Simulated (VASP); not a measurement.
# Settings for NbAs: electric field gradients

NbAs, I4_1md (no. 109), 4 atoms in the cell. PBE, electric field gradients; PAW potentials Nb_sv, As_d (PBE set). VASP 6.6.1.

Wanted: Vzz within 0.2 V/Å²; asymmetry within 0.03.

POSCAR:
```
NbAs
1.0
   -1.7258500000      1.7258500000      5.8400000000
    1.7258500000     -1.7258500000      5.8400000000
    1.7258500000      1.7258500000     -5.8400000000
Nb As
2 2
Direct
    0.5000000000      0.0000000000      0.5000000000
    0.7500000000      0.7500000000      0.0000000000
    0.9160000000      0.4160000000      0.5000000000
    0.1660000000      0.1660000000      0.0000000000
```

The series start from ENCUT (eV): 450; k mesh: 9 × 9 × 9; EDIFF (eV): 1e-7; LREAL: no. Each series keeps the choices made before it, and each single choice may use up half of a tolerance.

## ENCUT (eV)

| ENCUT (eV) | Vzz, largest deviation (V/Å²) | Asymmetry, largest deviation | SCF iterations | Time (s) |
|---|---|---|---|---|
| 300 | 0.24 | 0.002 | 14 | 20 |
| 400 | 0.09 | 0.003 | 15 | 50 |
| 450 | 0.03 | 0.001 | 15 | 67 |
| 550 | 0.04 | 0.001 | 15 | 67 |
| 600 | 0.03 | 0.000 | 15 | 111 |
| 750 (reference) | 0.00 | 0.000 | 15 | 131 |

Chosen: 400, the loosest value from which every tighter one stays within half of the tolerance.

## k mesh

| k mesh | Vzz, largest deviation (V/Å²) | Asymmetry, largest deviation | SCF iterations | Time (s) |
|---|---|---|---|---|
| 3 × 3 × 3 | 45.52 | 0.720 | 14 | 8.2 |
| 4 × 4 × 4 | 41.13 | 0.608 | 14 | 12 |
| 6 × 6 × 6 | 3.90 | 0.130 | 15 | 21 |
| 7 × 7 × 7 | 1.15 | 0.075 | 15 | 26 |
| 9 × 9 × 9 | 0.24 | 0.050 | 15 | 50 |
| 10 × 10 × 10 | 0.32 | 0.017 | 15 | 58 |
| 13 × 13 × 13 (reference) | 0.00 | 0.000 | 15 | 103 |

Chosen: 13 × 13 × 13; the next looser run is off by more than half of the tolerance, so convergence isn't shown beyond this value.

## EDIFF (eV)

| EDIFF (eV) | Vzz, largest deviation (V/Å²) | Asymmetry, largest deviation | SCF iterations | Time (s) |
|---|---|---|---|---|
| 0.0001 | 0.04 | 0.001 | 11 | 76 |
| 1e-5 | 0.00 | 0.000 | 12 | 82 |
| 1e-6 | 0.00 | 0.000 | 13 | 91 |
| 1e-7 | 0.01 | 0.001 | 15 | 103 |
| 1e-8 (reference) | 0.00 | 0.000 | 17 | 116 |

Chosen: 0.0001.

## LREAL

| LREAL | Vzz, largest deviation (V/Å²) | Asymmetry, largest deviation | SCF iterations | Time (s) |
|---|---|---|---|---|
| no | 0.00 | 0.000 | 11 | 76 |
| Auto | 0.01 | 0.001 | 11 | 242 |

Chosen: no; no other choice that stays within half of the tolerance saves 30 % of the time.

## All choices together

| Input | Vzz, largest deviation (V/Å²) | Asymmetry, largest deviation | Time (s) |
|---|---|---|---|
| defaults, on a 7 × 7 × 7 mesh (naive) | 0.42 | 0.046 | 5.6 |
| chosen settings | 0.09 | 0.003 | 76 |
| reference settings throughout | 0.00 | 0.000 | 355 |

The chosen settings stay within the tolerance of the reference run, but the reference itself isn't shown to be converged in: k mesh.

Values of the reference run: Vzz: 14.4, 14.4, 23.16, 23.16 V/A^2; Asymmetry: 0.777, 0.777, 0.826, 0.826.

## The input

INCAR:
```
SYSTEM = NbAs
GGA = PE
PREC = Accurate
ENCUT = 400
EDIFF = 1E-4
LREAL = .FALSE.
LASPH = .TRUE.
ALGO = Normal
NELM = 120
LWAVE = .FALSE.
LCHARG = .FALSE.
ISMEAR = 0
SIGMA = 0.02
LEFG = .TRUE.
QUAD_EFG = -320 314
KPAR = 4
```

KPOINTS:
```
Automatic mesh
0
Gamma
  13 13 13
  0 0 0
```

Commands:
```
cat potpaw_PBE.64/Nb_sv/POTCAR potpaw_PBE.64/As_d/POTCAR > POTCAR
mpirun -np 4 vasp_std > vasp.out
```

The chosen input took VASP 6.6.1 76 s on 4 cores (Intel Xeon 6975P-C (Granite Rapids)), a shared host.
